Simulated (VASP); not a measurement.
# KCaCl3 (Pm-3m) in VASP: notebook

KCaCl3 is run at these levels: PBEsol; tasks: single point.

Everything below comes from runs of VASP 6.6.1. Logs are shortened: lines on timing, memory, paths and dates and some standing lists are left out, and cuts for length are marked.

### Step 1. The cell of the first run

The structure is cubic, space group Pm-3m (No. 221). The conventional cell has a = 5.246 Å, b = 5.246 Å, c = 5.246 Å, α = 90.00°, β = 90.00°, γ = 90.00°. K (site symmetry m-3m) has 12 Cl at 3.71 Å and 8 Ca at 4.54 Å within 4.9 Å. Ca (site symmetry m-3m) has 6 Cl at 2.62 Å within 3.5 Å. Cl (site symmetry 4/mmm) has 2 Ca at 2.62 Å within 3.5 Å.

### Step 2. Single point, PBEsol

Contents of INCAR:

```
PREC     = Accurate       # precision mode
ENCUT    = 520            # plane-wave cutoff, eV
EDIFF    = 1E-6           # SCF threshold, eV
ISMEAR   = 1              # smearing method
SIGMA    = 0.05           # smearing width, eV
LREAL    = False          # projectors in reciprocal space
LASPH    = True           # aspherical terms in the spheres
NELM     = 100            # most SCF steps
ALGO     = Normal         # electronic algorithm
ISIF     = 2              # what is computed and relaxed
LWAVE    = False          # write WAVECAR
LCHARG   = True           # write CHGCAR
GGA      = PS             # functional
LELF     = True           # ELF
LVHAR    = True         
NBANDS   = 28             # bands
```

Contents of KPOINTS:

```
regular mesh
0
Gamma
  4 4 4
```

Contents of POSCAR:

```
KCaCl3
1.0
    5.2456802038      0.0000000000      0.0000000000
    0.0000000000      5.2456802038      0.0000000000
    0.0000000000      0.0000000000      5.2456802038
K Ca Cl
1 1 3
Direct
    0.0000000000      0.0000000000      0.0000000000
    0.5000000000      0.5000000000      0.5000000000
    0.0000000000      0.5000000000      0.5000000000
    0.5000000000      0.0000000000      0.5000000000
    0.5000000000      0.5000000000      0.0000000000
```

Potentials or basis: VASP PAW PBE potentials, release 64 (K_sv, Ca_sv, Cl).

Command:

```bash
$ cat potpaw_PBE.64/K_sv/POTCAR potpaw_PBE.64/Ca_sv/POTCAR potpaw_PBE.64/Cl/POTCAR > POTCAR
$ mpirun -np 1 vasp_std > vasp.out
```

OUTCAR:

```text
PREC = Accurate
   ENCUT = 520
   EDIFF = 1E-6
   ISMEAR = 1
   LREAL = False
   LASPH = True
   NELM = 100
   ISIF = 2
   GGA = PS

 ion  position               nearest neighbor table
   1  0.000  0.000  0.000-
   2  0.500  0.500  0.500-   3 2.62   4 2.62   5 2.62   5 2.62   4 2.62   3 2.62
   3  0.000  0.500  0.500-   2 2.62   2 2.62
   4  0.500  0.000  0.500-   2 2.62   2 2.62
   5  0.500  0.500  0.000-   2 2.62   2 2.62

  LATTYP: Found a simple cubic cell.
 ALAT       =     5.2456802038

  Lattice vectors:

 A1 = (   5.2456802038,   0.0000000000,   0.0000000000)
 A2 = (   0.0000000000,   5.2456802038,   0.0000000000)
 A3 = (   0.0000000000,   0.0000000000,   5.2456802038)

Analysis of symmetry for initial positions (statically):
=====================================================================
 Subroutine PRICEL returns:
 Original cell was already a primitive cell.

 Routine SETGRP: Setting up the symmetry group for a
 simple cubic supercell.

 Subroutine GETGRP returns: Found 48 space group operations
 (whereof 48 operations were pure point group operations)
 out of a pool of 48 trial point group operations.

The static configuration has the point symmetry O_h .

Analysis of symmetry for dynamics (positions and initial velocities):
=====================================================================
 Subroutine PRICEL returns:
 Original cell was already a primitive cell.

 Routine SETGRP: Setting up the symmetry group for a
 simple cubic supercell.

 Subroutine GETGRP returns: Found 48 space group operations
 (whereof 48 operations were pure point group operations)
 out of a pool of 48 trial point group operations.

The dynamic configuration has the point symmetry O_h .

 Subroutine INISYM returns: Found 48 space group operations
 (whereof 48 operations are pure point group operations),
 and found     1 'primitive' translations

----------------------------------------------------------------------------------------

                                     Primitive cell

  volume of cell :     144.3462

  direct lattice vectors                    reciprocal lattice vectors
[... 74 lines left out ...]
   LSORBIT =      F    spin-orbit coupling
   LASPH  =      T    aspherical Exc in radial PAW
   ENCUT  =  520.0 eV  38.22 Ry    6.18 a.u.   9.75  9.75  9.75*2*pi/ulx,y,z
   NELM   =    100;   NELMIN=  2; NELMDL= -5     # of ELM steps
   EDIFF  = 0.1E-05   stopping-criterion for ELM
   LREAL  =      F    real-space projection
   EDIFFG = 0.1E-04   stopping-criterion for IOM
   NSW    =      0    number of steps for IOM
   IBRION =     -1    ionic relax: 0-MD 1-quasi-New 2-CG
   NFREE  =      0    steps in history (QN), initial steepest desc. (CG)
   ISIF   =      2    stress and relaxation
   ISYM   =      2    0-nonsym 1-usesym 2-fastsym
   POTIM  = 0.5000    time-step for ionic-motion
   TEBEG  =    0.0;   TEEND  =   0.0 temperature during run
   PSTRESS=    0.0 pullay stress
   NELECT =      40.0000    total number of electrons
   NUPDOWN=      -1.0000    fix difference up-down
   EMIN   =  10.00;   EMAX   =-10.00  energy-range for DOS
   EFERMI =   0.00;   METHOD = LEGACY
   ISMEAR =     1;   SIGMA  =   0.05  broadening in eV -4-tet -1-fermi 0-gaus
   EFERMI_NEDOS =   21; number of points for ismear=-14 and -15
   IALGO  =     38    algorithm
   IMIX   =      4    mixing-type and parameters
     AMIX     =   0.40;   BMIX     =  1.00
     AMIX_MAG =   1.60;   BMIX_MAG =  1.00
  volume/ion in A,a.u.               =      28.87       194.82
  Fermi-wavevector in a.u.,A,eV,Ry     =   1.067316  2.016935 15.499259  1.139163
  Thomas-Fermi vector in A             =   2.202929
   LORBIT       =      0    0 simple, 1 ext, 2 COOP (PROOUT), +10 PAW based schemes
   GGA     = PS    functional components
   LHFCALC =     F    Hartree Fock is set to
   AEXX    =    0.0000 exact exchange contribution
   IVDW    =     0    specifies the selected vdW correction
   LEPSILON=     F    determine dielectric tensor
   LRPA    =     F    only Hartree local field effects (RPA)
 non-spin polarized calculation
 Methfessel and Paxton  Order N= 1 SIGMA  =   0.05
  energy-cutoff  :      520.00
  volume of cell :      144.35
 maximum number of plane-waves:      3912
 NGX is ok and might be reduce to    40
   NGX = 19   NGY = 19   NGZ = 19

 number of electron      39.9999984 magnetization

 Free energy of the ion-electron system (eV)
  ---------------------------------------------------
  ext. energy  EPLUGINS =         0.00000000
  ---------------------------------------------------
  free energy    TOTEN  =       -20.21005026 eV

  energy without entropy =      -20.21061084  energy(sigma->0) =      -20.21023712

 E-fermi :  -0.7122     XC(G=0):  -8.0710

 val. band max:       -0.7484494711   @ k =   0.5000   0.5000   0.5000
 cond. band min:       4.0638841305   @ k =   0.0000   0.0000   0.0000
 fundamental gap:      4.8123336016
 Fermi energy:        -0.7121795931

 k-point     1 :       0.0000    0.0000    0.0000
  band No.  band energies     occupation
      1     -38.3075      2.00000
      2     -28.8121      2.00000
      3     -19.5014      2.00000
      4     -19.5014      2.00000
      5     -19.5014      2.00000
      6     -13.7756      2.00000
[... 299 lines left out ...]
     27       7.1226      0.00000
     28       9.3212      0.00000

------------------------ aborting loop because EDIFF is reached ----------------------------------------

  FORCE on cell =-STRESS in cart. coord.  units (eV):
  Direction    XX          YY          ZZ          XY          YZ          ZX
  --------------------------------------------------------------------------------------
  -------------------------------------------------------------------------------------
  Total        0.9536895      0.9536895      0.9536895     -0.0000000      0.0000000     -0.0000000
  in kB       10.5855189     10.5855189     10.5855189     -0.0000000      0.0000000     -0.0000000
  external PRESSURE =      10.5855189 kB  Pullay stress =       0.0000000 kB

 VOLUME and BASIS-vectors are now :
 -----------------------------------------------------------------------------
  energy-cutoff  :      520.00
  volume of cell :      144.35
      direct lattice vectors                 reciprocal lattice vectors
     5.245680204  0.000000000  0.000000000     0.190633047  0.000000000  0.000000000
     0.000000000  5.245680204  0.000000000     0.000000000  0.190633047  0.000000000
     0.000000000  0.000000000  5.245680204     0.000000000  0.000000000  0.190633047

 POSITION                                       TOTAL-FORCE (eV/Angst)
 -----------------------------------------------------------------------------------
      0.00000      0.00000      0.00000         0.000000      0.000000      0.000000
      2.62284      2.62284      2.62284         0.000000      0.000000      0.000000
      0.00000      2.62284      2.62284         0.000000      0.000000      0.000000
      2.62284      0.00000      2.62284         0.000000      0.000000      0.000000
      2.62284      2.62284      0.00000         0.000000      0.000000      0.000000
 -----------------------------------------------------------------------------------
    total drift:                                0.000000      0.000000     -0.000000

  FREE ENERGIE OF THE ION-ELECTRON SYSTEM (eV)
  ---------------------------------------------------
  free  energy   TOTEN  =       -20.2100502564 eV

  energy  without entropy=      -20.2106108430  energy(sigma->0) =      -20.21023712
```

Run time: 41 s. Hardware: 1 thread of Intel Xeon Platinum 8259CL at 2.50GHz (Skylake/Cascade Lake), shared host; peak memory 0.26 GiB.

Results:

| Quantity | Value |
| --- | --- |
| Free energy | -20.2101 eV |
| Pressure | 1.1 GPa |
| Band gap on the k mesh | 4.81 eV (least direct gap 5.09 eV) |

Caveat: the PAW data sets were made with another functional, which shifts forces and pressure a little. A k mesh can miss the band edges.

### Step 3. Single point, PBEsol

This run uses another cell than the first one, of 29.71 Å³/atom.

Contents of INCAR:

```
SYSTEM = KCaCl3
PREC     = Accurate       ! precision mode
ENCUT    = 520            ! plane-wave cutoff, eV
EDIFF    = 1E-6           ! SCF threshold, eV
ISMEAR   = 1              ! smearing method
SIGMA    = 0.05           ! smearing width, eV
LREAL    = .FALSE.        ! projectors in reciprocal space
LASPH    = .TRUE.         ! aspherical terms in the spheres
NELM     = 100            ! most SCF steps
ALGO     = Normal         ! electronic algorithm
ISIF     = 2              ! what is computed and relaxed
LWAVE    = .FALSE.        ! write WAVECAR
LCHARG   = .FALSE.        ! write CHGCAR
GGA      = PS             ! functional
NBANDS   = 28             ! bands
```

Contents of KPOINTS:

```
regular mesh
0
G
  4 4 4
  0 0 0
```

POSCAR, as its differences from that of step 2:

```diff
@@ -2,5 +2,5 @@
 1.0
-    5.2456802038      0.0000000000      0.0000000000
-    0.0000000000      5.2456802038      0.0000000000
-    0.0000000000      0.0000000000      5.2456802038
+    5.2958811507      0.0000000000      0.0000000000
+    0.0000000000      5.2958811507      0.0000000000
+    0.0000000000      0.0000000000      5.2958811507
 K Ca Cl
```

Potentials or basis: VASP PAW PBE potentials, release 64 (K_sv, Ca_sv, Cl).

Command:

```bash
$ cat potpaw_PBE.64/K_sv/POTCAR potpaw_PBE.64/Ca_sv/POTCAR potpaw_PBE.64/Cl/POTCAR > POTCAR
$ mpirun -np 1 vasp_std > vasp.out
```

It took 50 s on 1 thread of Intel Xeon Platinum 8259CL at 2.50GHz (Skylake/Cascade Lake), shared host; peak memory 0.25 GiB.

Results (log left out):

```yaml
Free_energy: -20.2278 eV
Pressure: 0.2 GPa
Band_gap_on_the_k_mesh: 4.76 eV (least direct gap 5.04 eV)
```

Levels at points of the mesh, in eV from the valence-band top:
```tsv
k point	band 18	band 19	band 20	band 21	band 22	band 23
(0.00, 0.00, 0.00)	-0.28	-0.28	-0.28	4.76	5.56	5.56
(0.50, 0.00, 0.00)	-0.73	-0.39	-0.39	5.74	6.65	6.69
(0.50, 0.50, 0.00)	-0.90	-0.90	-0.01	6.86	6.86	7.29
(0.50, 0.50, 0.50)	0.00	0.00	0.00	6.32	7.36	7.36
```

Caveat: the PAW data sets were made with another functional, which shifts forces and pressure a little. A k mesh can miss the band edges.

### Step 4. Single point, PBEsol

This run uses another cell than the first one, of 30.54 Å³/atom.

Contents of INCAR:

```
PREC = Accurate
ENCUT = 520
EDIFF = 1E-6
ISMEAR = 1
SIGMA = 0.05
LREAL = F
LASPH = T
NELM = 100
ALGO = Normal
ISIF = 2
LWAVE = F
LCHARG = F
GGA = PS
NBANDS = 28
```

Contents of KPOINTS:

```
regular mesh
0
Gamma
  4 4 4
```

POSCAR, as its differences from that of step 3:

```diff
@@ -2,5 +2,5 @@
 1.0
-    5.2958811507      0.0000000000      0.0000000000
-    0.0000000000      5.2958811507      0.0000000000
-    0.0000000000      0.0000000000      5.2958811507
+    5.3451479905      0.0000000000      0.0000000000
+    0.0000000000      5.3451479905      0.0000000000
+    0.0000000000      0.0000000000      5.3451479905
 K Ca Cl
```

Potentials or basis: VASP PAW PBE potentials, release 64 (K_sv, Ca_sv, Cl).

Command:

```bash
$ cat potpaw_PBE.64/K_sv/POTCAR potpaw_PBE.64/Ca_sv/POTCAR potpaw_PBE.64/Cl/POTCAR > POTCAR
$ mpirun -np 1 vasp_std > vasp.out
```

OUTCAR:

```text
PREC = Accurate
   ENCUT = 520
   EDIFF = 1E-6
   ISMEAR = 1
   LREAL = F
   LASPH = T
   NELM = 100
   ISIF = 2
   GGA = PS

 ion  position               nearest neighbor table
   1  0.000  0.000  0.000-
   2  0.500  0.500  0.500-   3 2.67   4 2.67   5 2.67   5 2.67   4 2.67   3 2.67
   3  0.000  0.500  0.500-   2 2.67   2 2.67
   4  0.500  0.000  0.500-   2 2.67   2 2.67
   5  0.500  0.500  0.000-   2 2.67   2 2.67

  LATTYP: Found a simple cubic cell.
 ALAT       =     5.3451479905

  Lattice vectors:

 A1 = (   5.3451479905,   0.0000000000,   0.0000000000)
 A2 = (   0.0000000000,   5.3451479905,   0.0000000000)
 A3 = (   0.0000000000,   0.0000000000,   5.3451479905)

Analysis of symmetry for initial positions (statically):
=====================================================================
 Subroutine PRICEL returns:
 Original cell was already a primitive cell.

 Routine SETGRP: Setting up the symmetry group for a
 simple cubic supercell.

 Subroutine GETGRP returns: Found 48 space group operations
 (whereof 48 operations were pure point group operations)
 out of a pool of 48 trial point group operations.

The static configuration has the point symmetry O_h .

Analysis of symmetry for dynamics (positions and initial velocities):
=====================================================================
 Subroutine PRICEL returns:
 Original cell was already a primitive cell.

 Routine SETGRP: Setting up the symmetry group for a
 simple cubic supercell.

 Subroutine GETGRP returns: Found 48 space group operations
 (whereof 48 operations were pure point group operations)
 out of a pool of 48 trial point group operations.
[... 106 lines left out ...]
   EFERMI =   0.00;   METHOD = LEGACY
   ISMEAR =     1;   SIGMA  =   0.05  broadening in eV -4-tet -1-fermi 0-gaus
   EFERMI_NEDOS =   21; number of points for ismear=-14 and -15
   IALGO  =     38    algorithm
   IMIX   =      4    mixing-type and parameters
     AMIX     =   0.40;   BMIX     =  1.00
     AMIX_MAG =   1.60;   BMIX_MAG =  1.00
  volume/ion in A,a.u.               =      30.54       206.11
  Fermi-wavevector in a.u.,A,eV,Ry     =   1.047454  1.979402 14.927776  1.097161
  Thomas-Fermi vector in A             =   2.182335
   LORBIT       =      0    0 simple, 1 ext, 2 COOP (PROOUT), +10 PAW based schemes
   GGA     = PS    functional components
   LHFCALC =     F    Hartree Fock is set to
   AEXX    =    0.0000 exact exchange contribution
   IVDW    =     0    specifies the selected vdW correction
   LEPSILON=     F    determine dielectric tensor
   LRPA    =     F    only Hartree local field effects (RPA)
 non-spin polarized calculation
 Methfessel and Paxton  Order N= 1 SIGMA  =   0.05
  energy-cutoff  :      520.00
  volume of cell :      152.71
 maximum number of plane-waves:      4224
 NGX is ok and might be reduce to    40
   NGX = 19   NGY = 19   NGZ = 19

 number of electron      39.9999990 magnetization

 Free energy of the ion-electron system (eV)
  ---------------------------------------------------
  ext. energy  EPLUGINS =         0.00000000
  ---------------------------------------------------
  free energy    TOTEN  =       -20.22512781 eV

  energy without entropy =      -20.22568393  energy(sigma->0) =      -20.22531318

 E-fermi :  -1.0086     XC(G=0):  -7.8261

 val. band max:       -1.0456821595   @ k =   0.5000   0.5000   0.5000
 cond. band min:       3.6539901374   @ k =   0.0000   0.0000   0.0000
 fundamental gap:      4.6996722969
 Fermi energy:        -1.0086440303

 k-point     1 :       0.0000    0.0000    0.0000
  band No.  band energies     occupation
      1     -38.8461      2.00000
      2     -29.2071      2.00000
      3     -20.0038      2.00000
      4     -20.0038      2.00000
      5     -20.0038      2.00000
      6     -13.9463      2.00000
[... 299 lines left out ...]
     27       6.5762      0.00000
     28       8.6031      0.00000

------------------------ aborting loop because EDIFF is reached ----------------------------------------

  FORCE on cell =-STRESS in cart. coord.  units (eV):
  Direction    XX          YY          ZZ          XY          YZ          ZX
  --------------------------------------------------------------------------------------
  -------------------------------------------------------------------------------------
  Total       -0.4810313     -0.4810313     -0.4810313     -0.0000000      0.0000000     -0.0000000
  in kB       -5.0466674     -5.0466674     -5.0466674     -0.0000000      0.0000000     -0.0000000
  external PRESSURE =      -5.0466674 kB  Pullay stress =       0.0000000 kB

 VOLUME and BASIS-vectors are now :
 -----------------------------------------------------------------------------
  energy-cutoff  :      520.00
  volume of cell :      152.71
      direct lattice vectors                 reciprocal lattice vectors
     5.345147991  0.000000000  0.000000000     0.187085559  0.000000000  0.000000000
     0.000000000  5.345147991  0.000000000     0.000000000  0.187085559  0.000000000
     0.000000000  0.000000000  5.345147991     0.000000000  0.000000000  0.187085559

 POSITION                                       TOTAL-FORCE (eV/Angst)
 -----------------------------------------------------------------------------------
      0.00000      0.00000      0.00000         0.000000      0.000000      0.000000
      2.67257      2.67257      2.67257         0.000000      0.000000      0.000000
      0.00000      2.67257      2.67257         0.000000      0.000000      0.000000
      2.67257      0.00000      2.67257         0.000000      0.000000      0.000000
      2.67257      2.67257      0.00000         0.000000      0.000000      0.000000
 -----------------------------------------------------------------------------------
    total drift:                                0.000000      0.000000     -0.000000

  FREE ENERGIE OF THE ION-ELECTRON SYSTEM (eV)
  ---------------------------------------------------
  free  energy   TOTEN  =       -20.2251278108 eV

  energy  without entropy=      -20.2256839307  energy(sigma->0) =      -20.22531318
```

OSZICAR:

```text
N       E                     dE             d eps       ncg     rms          rms(c)
DAV:   1     0.334580644826E+03    0.33458E+03   -0.18334E+04   560   0.128E+03
DAV:   2     0.703582668176E+01   -0.32754E+03   -0.31930E+03   692   0.321E+02
DAV:   3    -0.197113272488E+02   -0.26747E+02   -0.26648E+02   792   0.857E+01
DAV:   4    -0.207578067864E+02   -0.10465E+01   -0.10441E+01   996   0.142E+01
DAV:   5    -0.207822333210E+02   -0.24427E-01   -0.24425E-01   824   0.149E+00    0.498E+00
DAV:   6    -0.203265037600E+02    0.45573E+00   -0.82296E-01   640   0.343E+00    0.337E+00
DAV:   7    -0.202315477625E+02    0.94956E-01   -0.30733E-01   796   0.241E+00    0.154E+00
DAV:   8    -0.202244034746E+02    0.71443E-02   -0.53309E-02   856   0.130E+00    0.243E-01
DAV:   9    -0.202249059716E+02   -0.50250E-03   -0.44203E-03   784   0.409E-01    0.112E-01
DAV:  10    -0.202251247793E+02   -0.21881E-03   -0.96802E-04   756   0.175E-01    0.366E-02
DAV:  11    -0.202251226356E+02    0.21437E-05   -0.12754E-04   812   0.676E-02    0.108E-02
DAV:  12    -0.202251269927E+02   -0.43571E-05   -0.10328E-05   832   0.166E-02    0.472E-03
DAV:  13    -0.202251278108E+02   -0.81811E-06   -0.15076E-06   588   0.716E-03
   1 F= -.20225128E+02 E0= -.20225313E+02  d E =0.556120E-03
```

Run time: 47 s. Hardware: 1 thread of Intel Xeon Platinum 8259CL at 2.50GHz (Skylake/Cascade Lake), shared host; peak memory 0.25 GiB.

What came out:

* Free energy: -20.2251 eV
* Pressure: -0.5 GPa
* Band gap on the k mesh: 4.70 eV (least direct gap 4.98 eV)

Levels at points of the mesh, in eV from the valence-band top:
| k point | band 18 | band 19 | band 20 | band 21 | band 22 | band 23 |
| --- | --- | --- | --- | --- | --- | --- |
| (0.00, 0.00, 0.00) | -0.28 | -0.28 | -0.28 | 4.70 | 5.56 | 5.56 |
| (0.50, 0.00, 0.00) | -0.69 | -0.38 | -0.38 | 5.73 | 6.56 | 6.59 |
| (0.50, 0.50, 0.00) | -0.86 | -0.86 | -0.01 | 6.78 | 6.78 | 7.16 |
| (0.50, 0.50, 0.50) | 0.00 | 0.00 | 0.00 | 6.30 | 7.32 | 7.32 |

Caveat: the PAW data sets were made with another functional, which shifts forces and pressure a little. A k mesh can miss the band edges.

### Step 5. The runs side by side

```csv
cell,gap on the mesh (eV),pressure (GPa)
"a = 5.246 Å, 5 atoms",4.81,1.1
"a = 5.296 Å, 5 atoms",4.76,0.2
"a = 5.345 Å, 5 atoms",4.70,-0.5
```

Alike in all rows: task single point; level PBEsol; potentials or basis VASP PAW PBE potentials, release 64 (K_sv, Ca_sv, Cl); no spin polarisation; k mesh 4 × 4 × 4; cutoff (eV) 520; smearing methfessel-paxton 0.05 eV.

Caveats: the PAW data sets were made with another functional, which shifts forces and pressure a little.

Total energies depend on the potentials used, so only differences within one code and one set of settings carry meaning.
